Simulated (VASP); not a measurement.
# Te2Au (C2/m) in VASP: a series of runs, part 2 of 2

VASP 6.6.1. The steps go on from the part before.

### 4 Single point, PBEsol

Input file INCAR:

```
PREC     = Accurate       # precision mode
ENCUT    = 500            # plane-wave cutoff, eV
EDIFF    = 1E-6           # SCF threshold, eV
ISMEAR   = -1             # smearing method
SIGMA    = 0.15           # smearing width, eV
LREAL    = False          # projectors in reciprocal space
LASPH    = True           # aspherical terms in the spheres
NELM     = 120            # most SCF steps
ALGO     = Normal         # electronic algorithm
ISIF     = 2              # what is computed and relaxed
LWAVE    = False          # write WAVECAR
LCHARG   = True           # write CHGCAR
GGA      = PS             # functional
LELF     = True           # ELF
LVHAR    = True         
NBANDS   = 18             # bands
GGA_COMPAT= False
```

Input file KPOINTS:

```
regular mesh
0
Gamma
  4 4 3
```

Input file POSCAR:

```
Te2Au
1.0
    3.5973500000     -2.2073000000      0.0000000000
    3.5973500000      2.2073000000      0.0000000000
   -0.0033600000      0.0000000000      5.0703000000
Te Au
2 1
Direct
    0.6893500000      0.6893500000      0.2883300000
    0.3106500000      0.3106500000      0.7116700000
    0.0000000000      0.0000000000      0.0000000000
```

Potentials or basis: VASP PAW PBE potentials, release 64 (Te, Au).

The run is started by

```console
cat potpaw_PBE.64/Te/POTCAR potpaw_PBE.64/Au/POTCAR > POTCAR
mpirun -np 1 vasp_std > vasp.out
```

OUTCAR:

```text
PREC = Accurate
   ENCUT = 500
   EDIFF = 1E-6
   ISMEAR = -1
   LREAL = False
   LASPH = True
   NELM = 120
   ISIF = 2
   GGA = PS

 ion  position               nearest neighbor table
   1  0.689  0.689  0.288-   3 2.67   3 2.98   3 2.98   2 3.20   2 3.20   2 3.47
   2  0.311  0.311  0.712-   3 2.67   3 2.98   3 2.98   1 3.20   1 3.20   1 3.47
   3  0.000  0.000  0.000-   1 2.67   2 2.67   1 2.98   1 2.98   2 2.98   2 2.98

  LATTYP: Found a base centered monoclinic cell.
 ALAT       =     7.1947000000
 B/A-ratio  =     0.6135905597
 C/A-ratio  =     0.7047272455
 COS(beta)  =    -0.0006626825
[... 542 lines left out ...]
  Direction    XX          YY          ZZ          XY          YZ          ZX
  --------------------------------------------------------------------------------------
  -------------------------------------------------------------------------------------
  Total       -0.2709901     -2.2912735     -1.0269994      0.0000000      0.0000000     -0.9380821
  in kB       -5.3920795    -45.5910724    -20.4349252      0.0000000      0.0000000    -18.6656769
  external PRESSURE =     -23.8060257 kB  Pullay stress =       0.0000000 kB

 VOLUME and BASIS-vectors are now :
 -----------------------------------------------------------------------------
  energy-cutoff  :      500.00
  volume of cell :       80.52
      direct lattice vectors                 reciprocal lattice vectors
     3.597350000 -2.207300000  0.000000000     0.138991202 -0.226521089  0.000092107
     3.597350000  2.207300000  0.000000000     0.138991202  0.226521089  0.000092107
    -0.003360000  0.000000000  5.070300000     0.000000000  0.000000000  0.197226989

 POSITION                                       TOTAL-FORCE (eV/Angst)
 -----------------------------------------------------------------------------------
      4.95870      0.00000      1.46192        -0.226628      0.000000      0.087336
      2.23264      0.00000      3.60838         0.226628      0.000000     -0.087336
      0.00000      0.00000      0.00000         0.000000      0.000000      0.000000
 -----------------------------------------------------------------------------------
    total drift:                               -0.000000      0.000000      0.000000

  FREE ENERGIE OF THE ION-ELECTRON SYSTEM (eV)
  ---------------------------------------------------
  free  energy   TOTEN  =       -11.2588426883 eV

  energy  without entropy=      -11.1580237592  energy(sigma->0) =      -11.20843322
```

It took 22 s on 1 thread of Intel Xeon 8259CL, shared host; peak memory 0.2 GiB.

What came out:

```yaml
Free_energy: -11.2588 eV
Pressure: -2.4 GPa
Largest_force: 0.243 eV/Å
Band_gap_on_the_k_mesh: zero (an odd number of electrons rules out a gap without spin polarisation)
```

Forces on the atoms (eV/Å):
```
Te  -0.227  0.000  0.087
Te   0.227  0.000 -0.087
Au   0.000  0.000  0.000
```

Levels at points of the mesh, in eV from the Fermi level:
| k point | band 8 | band 9 | band 10 | band 11 | band 12 | band 13 | band 14 | band 15 |
| --- | --- | --- | --- | --- | --- | --- | --- | --- |
| (0.00, 0.00, 0.00) | -3.48 | -1.00 | -0.96 | 0.02 | 0.06 | 0.85 | 2.64 | 2.95 |
| (0.50, 0.00, 0.00) | -3.60 | -3.41 | -3.14 | -2.36 | -1.20 | 1.76 | 3.81 | 5.08 |
| (0.50, 0.50, 0.00) | -3.80 | -3.65 | -3.52 | -2.20 | -0.18 | 1.61 | 3.03 | 4.07 |

Caveat: the k points lie up to 0.42 Å⁻¹ apart, too coarse for converged energies and pressures of a metal; the PAW data sets were made with another functional, which shifts forces and pressure a little; spin-orbit coupling is left out, which moves the levels of the heavy elements; an odd number of electrons without spin polarisation forces a metal; a magnetic or distorted state may lie lower.

### 5 Single point, PBEsol

Input file INCAR:

```
SYSTEM = Te2Au
  PREC = Accurate
  ENCUT = 500
  EDIFF = 1E-6
  ISMEAR = -1
  SIGMA = 0.15
  LREAL = .FALSE.
  LASPH = .TRUE.
  NELM = 120
  ALGO = Normal
  ISIF = 2
  LWAVE = .FALSE.
  LCHARG = .FALSE.
  GGA = PS
  NBANDS = 18
  GGA_COMPAT = .FALSE.
```

Input file KPOINTS:

```
Automatic mesh
0
G
  5 5 4
  0 0 0
```

POSCAR is that of step 4.

The run is started by

```console
cat potpaw_PBE.64/Te/POTCAR potpaw_PBE.64/Au/POTCAR > POTCAR
mpirun -np 1 vasp_std > vasp.out
```

Run time: 34 s. Hardware: 1 thread of Intel Xeon 8259CL, shared host; peak memory 0.22 GiB.

The run converged. Its results:

* Free energy: -11.2417 eV
* Pressure: -2.3 GPa
* Largest force: 0.172 eV/Å
* Band gap on the k mesh: zero (an odd number of electrons rules out a gap without spin polarisation)

Forces in eV/Å, atoms in the order of the input:
```
Te  -0.139  0.000  0.102
Te   0.139  0.000 -0.102
Au   0.000  0.000  0.000
```

Stress tensor (GPa, compression positive):
```
-0.67  0.00 -1.33
 0.00 -4.41  0.00
-1.33  0.00 -1.88
```

Levels at points of the mesh, in eV from the Fermi level:
| k point | band 7 | band 8 | band 9 | band 10 | band 11 | band 12 | band 13 | band 14 | band 15 | band 16 |
| --- | --- | --- | --- | --- | --- | --- | --- | --- | --- | --- |
| (0.00, 0.00, 0.00) | -4.35 | -3.46 | -0.99 | -0.94 | 0.03 | 0.07 | 0.86 | 2.66 | 2.96 | 4.74 |
| (0.00, 0.00, 0.50) | -4.26 | -2.28 | -2.05 | -1.93 | -1.33 | 1.16 | 1.18 | 3.93 | 4.36 | 4.39 |

Caveat: the PAW data sets were made with another functional, which shifts forces and pressure a little; spin-orbit coupling is left out, which moves the levels of the heavy elements; an odd number of electrons without spin polarisation forces a metal; a magnetic or distorted state may lie lower.

### 6 Single point, PBEsol

Input file INCAR:

```
PREC = Accurate ; ENCUT = 500
EDIFF = 1E-6 ; ISMEAR = -1
SIGMA = 0.15 ; LREAL = F
LASPH = T ; NELM = 120
ALGO = Normal ; ISIF = 2
LWAVE = F ; LCHARG = F
GGA = PS ; NBANDS = 18
GGA_COMPAT = F
```

Input file KPOINTS:

```
regular mesh
0
Gamma
  6 6 4
```

POSCAR is that of step 5.

Potentials or basis: VASP PAW PBE potentials, release 64 (Te, Au).

The run is started by

```console
cat potpaw_PBE.64/Te/POTCAR potpaw_PBE.64/Au/POTCAR > POTCAR
mpirun -np 1 vasp_std > vasp.out
```

OUTCAR:

```text
PREC = Accurate
   ENCUT = 500
   EDIFF = 1E-6
   ISMEAR = -1
   LREAL = F
   LASPH = T
   NELM = 120
   ISIF = 2
   GGA = PS

 ion  position               nearest neighbor table
   1  0.689  0.689  0.288-   3 2.67   3 2.98   3 2.98   2 3.20   2 3.20   2 3.47
   2  0.311  0.311  0.712-   3 2.67   3 2.98   3 2.98   1 3.20   1 3.20   1 3.47
   3  0.000  0.000  0.000-   1 2.67   2 2.67   1 2.98   1 2.98   2 2.98   2 2.98

  LATTYP: Found a base centered monoclinic cell.
 ALAT       =     7.1947000000
 B/A-ratio  =     0.6135905597
 C/A-ratio  =     0.7047272455
 COS(beta)  =    -0.0006626825

  Lattice vectors:

 A1 = (   3.5973500000,  -2.2073000000,   0.0000000000)
 A2 = (   3.5973500000,   2.2073000000,   0.0000000000)
 A3 = (  -0.0033600000,   0.0000000000,   5.0703000000)

Analysis of symmetry for initial positions (statically):
=====================================================================
 Subroutine PRICEL returns:
 Original cell was already a primitive cell.

 Routine SETGRP: Setting up the symmetry group for a
 base centered monoclinic supercell.

 Subroutine GETGRP returns: Found  4 space group operations
 (whereof  4 operations were pure point group operations)
[... 166 lines left out ...]

 val. band max:        7.1404141424   @ k =   0.1667   0.1667   0.5000
 cond. band min:       7.1658874077   @ k =   0.0000   0.0000   0.0000
 fundamental gap:      0.0254732653
 Fermi energy:         7.1600734144

 k-point     1 :       0.0000    0.0000    0.0000
  band No.  band energies     occupation
      1      -6.1983      2.00000
      2      -2.8792      2.00000
      3       0.9000      2.00000
      4       1.5053      2.00000
      5       1.5986      2.00000
      6       2.7420      2.00000
[... 481 lines left out ...]
      5       2.1630      2.00000
      6       2.4146      2.00000
[... 10 lines left out ...]
     17      13.3039      0.00000
     18      14.5015      0.00000

 [... further k-points ...]

------------------------ aborting loop because EDIFF is reached ----------------------------------------

  FORCE on cell =-STRESS in cart. coord.  units (eV):
  Direction    XX          YY          ZZ          XY          YZ          ZX
  --------------------------------------------------------------------------------------
  -------------------------------------------------------------------------------------
  Total       -0.2865219     -2.2176289     -1.0414446      0.0000000      0.0000000     -0.6522924
  in kB       -5.7011267    -44.1257143    -20.7223524      0.0000000      0.0000000    -12.9791181
  external PRESSURE =     -23.5163978 kB  Pullay stress =       0.0000000 kB

 VOLUME and BASIS-vectors are now :
 -----------------------------------------------------------------------------
  energy-cutoff  :      500.00
  volume of cell :       80.52
      direct lattice vectors                 reciprocal lattice vectors
     3.597350000 -2.207300000  0.000000000     0.138991202 -0.226521089  0.000092107
     3.597350000  2.207300000  0.000000000     0.138991202  0.226521089  0.000092107
    -0.003360000  0.000000000  5.070300000     0.000000000  0.000000000  0.197226989

 POSITION                                       TOTAL-FORCE (eV/Angst)
 -----------------------------------------------------------------------------------
      4.95870      0.00000      1.46192        -0.191139      0.000000      0.080659
      2.23264      0.00000      3.60838         0.191139      0.000000     -0.080659
      0.00000      0.00000      0.00000         0.000000      0.000000      0.000000
 -----------------------------------------------------------------------------------
    total drift:                               -0.000000      0.000000      0.000000

  FREE ENERGIE OF THE ION-ELECTRON SYSTEM (eV)
  ---------------------------------------------------
  free  energy   TOTEN  =       -11.2424174732 eV

  energy  without entropy=      -11.1258111717  energy(sigma->0) =      -11.18411432
```

OSZICAR:

```text
N       E                     dE             d eps       ncg     rms          rms(c)
DAV:   1     0.107260414495E+03    0.10726E+03   -0.92757E+03  1700   0.103E+03
DAV:   2    -0.710479066051E+01   -0.11437E+03   -0.11116E+03  2120   0.195E+02
DAV:   3    -0.118091272496E+02   -0.47043E+01   -0.46654E+01  1962   0.396E+01
DAV:   4    -0.118740940418E+02   -0.64967E-01   -0.64936E-01  2148   0.501E+00
DAV:   5    -0.118753509655E+02   -0.12569E-02   -0.12569E-02  1988   0.619E-01    0.130E+01
DAV:   6    -0.113203109742E+02    0.55504E+00   -0.39131E+00  1770   0.182E+01    0.972E+00
DAV:   7    -0.112527105111E+02    0.67600E-01   -0.33530E-01  1748   0.584E+00    0.441E+00
DAV:   8    -0.112448397500E+02    0.78708E-02   -0.43930E-02  1852   0.120E+00    0.106E+00
DAV:   9    -0.112425307898E+02    0.23090E-02   -0.79880E-03  1834   0.869E-01    0.451E-01
DAV:  10    -0.112424633112E+02    0.67479E-04   -0.74272E-04  1890   0.165E-01    0.118E-01
DAV:  11    -0.112424190980E+02    0.44213E-04   -0.12607E-04  1886   0.100E-01    0.390E-02
DAV:  12    -0.112424175619E+02    0.15361E-05   -0.30288E-05  1940   0.403E-02    0.316E-02
DAV:  13    -0.112424174732E+02    0.88736E-07   -0.91608E-07  1052   0.653E-03
   1 F= -.11242417E+02 E0= -.11184114E+02  d E =-.116606E+00
```

stdout:

```text
POSCAR found type information on POSCAR TeAu
 POSCAR found :  2 types and       3 ions
 scaLAPACK will be used
 -----------------------------------------------------------------------------
|                                                                             |
|                                                                             |
|     You enforced a specific xc type in the INCAR file but a different       |
|     I HOPE YOU KNOW WHAT YOU ARE DOING!                                     |
|                                                                             |
 -----------------------------------------------------------------------------

 LDA part: xc-table for (Slater+PW92), standard interpolation
 POSCAR, INCAR and KPOINTS ok, starting setup
 FFT: planning ... GRIDC
 FFT: planning ... GRID_SOFT
 FFT: planning ... GRID
 WAVECAR not read
 entering main loop
```

Run time: 46 s. Hardware: 1 thread of Intel Xeon 8259CL, shared host; peak memory 0.23 GiB.

Results:

```yaml
Free_energy: -11.2424 eV
Pressure: -2.4 GPa
Largest_force: 0.207 eV/Å
Band_gap_on_the_k_mesh: zero (an odd number of electrons rules out a gap without spin polarisation)
```

Forces on the atoms (eV/Å):
```
Te  -0.191  0.000  0.081
Te   0.191  0.000 -0.081
Au   0.000  0.000  0.000
```

Caveat: the PAW data sets were made with another functional, which shifts forces and pressure a little; spin-orbit coupling is left out, which moves the levels of the heavy elements; an odd number of electrons without spin polarisation forces a metal; a magnetic or distorted state may lie lower.

### 7 The runs side by side

```csv
k mesh,gap on the mesh (eV),pressure (GPa),largest force (eV/Å)
3 × 3 × 2,none,-2.3,0.34
3 × 3 × 3,none,-2.2,0.16
4 × 4 × 3,none,-2.4,0.24
5 × 5 × 4,none,-2.3,0.17
6 × 6 × 4,none,-2.4,0.21
```

Alike in all rows: task single point; level PBEsol; potentials or basis VASP PAW PBE potentials, release 64 (Te, Au); no spin polarisation; cell as given; cutoff (eV) 500; smearing fermi-dirac 0.15 eV.

Caveats: some runs use coarse meshes; the PAW data sets were made with another functional, which shifts forces and pressure a little; spin-orbit coupling is left out, which moves the levels of the heavy elements; an odd number of electrons without spin polarisation forces a metal; a magnetic or distorted state may lie lower.

Absolute energies hang on the potentials; compare differences alone.

The gap in the log of VASP goes by the Fermi energy; the results here count the filled bands.